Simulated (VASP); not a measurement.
Set up this calculation in VASP 6.6.1, as the native input.

```yaml
Task: relaxation of cell and atoms
Functional: RPBE
Potentials_or_basis: VASP PAW PBE potentials, release 54 (Sn_d)
Cutoff: 500 eV
k_mesh: 12 × 12 × 12
Occupations: methfessel-paxton, width 0.1 eV
Spin: no spin polarisation
Tolerance_level: standard
Purpose: choice of potentials
Passes: 2
Ladder: L
Ladder_role: point
Ladder_settings: potentials Sn_d (release 54), ENCUT 500
Ladder_axis: potentials
Ladder_value: Sn_d (release 54), ENCUT 500
Further_INCAR_settings: ALGO = Normal; EDIFF = 1e-07
```

Crystal: Sn.

```
CELL_PARAMETERS angstrom
-1.89465 1.89465 1.89465
1.89465 -1.89465 1.89465
1.89465 1.89465 -1.89465
ATOMIC_POSITIONS crystal
Sn 0.00000 0.00000 0.00000
```

This isn't the form of Sn at room conditions, which is tetragonal (white tin).

One way to write it, as run:

POSCAR

```
Sn
1.0
   -1.8946518192      1.8946518192      1.8946518192
    1.8946518192     -1.8946518192      1.8946518192
    1.8946518192      1.8946518192     -1.8946518192
Sn
1
Direct
    0.0000000000      0.0000000000      0.0000000000
```

INCAR.step1

```
SYSTEM = Sn
GGA = RP
ISMEAR = 1
SIGMA = 0.1
LWAVE = .False.
LCHARG = .False.
NSW = 60
PREC = Accurate
LASPH = .True.
LREAL = .False.
ALGO = Normal
EDIFF = 1E-7
NELM = 120
GGA_COMPAT = .False.
IBRION = 2
ISIF = 3
EDIFFG = -0.005
NELMIN = 4
ENCUT = 500
```

INCAR.step3

```
SYSTEM = Sn
GGA = RP
ISMEAR = 1
SIGMA = 0.1
LWAVE = .False.
LCHARG = .False.
PREC = Accurate
LASPH = .True.
LREAL = .False.
ALGO = Normal
EDIFF = 1E-7
NELM = 120
GGA_COMPAT = .False.
ISIF = 2
ENCUT = 500
```

KPOINTS

```
k-points
0
Gamma
  12 12 12
```

Potentials or basis: VASP PAW PBE potentials, release 54 (Sn_d).

Command:

```bash
$ cat potpaw_PBE.54/Sn_d/POTCAR > POTCAR
$ cp INCAR.step1 INCAR
$ cp POSCAR.step1 POSCAR
$ mpirun -np 1 vasp_std > vasp.out
$ cp CONTCAR POSCAR
$ mpirun -np 1 vasp_std > vasp.out
$ cp CONTCAR POSCAR
$ cp INCAR.step3 INCAR
$ mpirun -np 1 vasp_std > vasp.out
```

Results of the run:

```
Relaxed volume                         : 28.29 Å³/atom
Relaxed cell                           : a = 3.325 Å, b = 3.325 Å, c = 3.325 Å, α = 109.47°, β = 109.47°, γ = 109.47°
Space group after relaxing (to 0.05 Å) : Im-3m (No. 229)
Energy gained by relaxing              : 6.3 meV/atom
Ionic steps                            : 4
Pressure after relaxing                : 0.0 GPa
Band gap on the k mesh                 : none (metal or under the smearing width)
```

Caveat: the PAW data sets were made with another functional, which shifts forces and pressure a little.

Wall time 39 s on 1 thread of AMD EPYC 9R45 96-Core Processor (Zen 5), with other jobs on the host, peak memory 0.12 GiB.
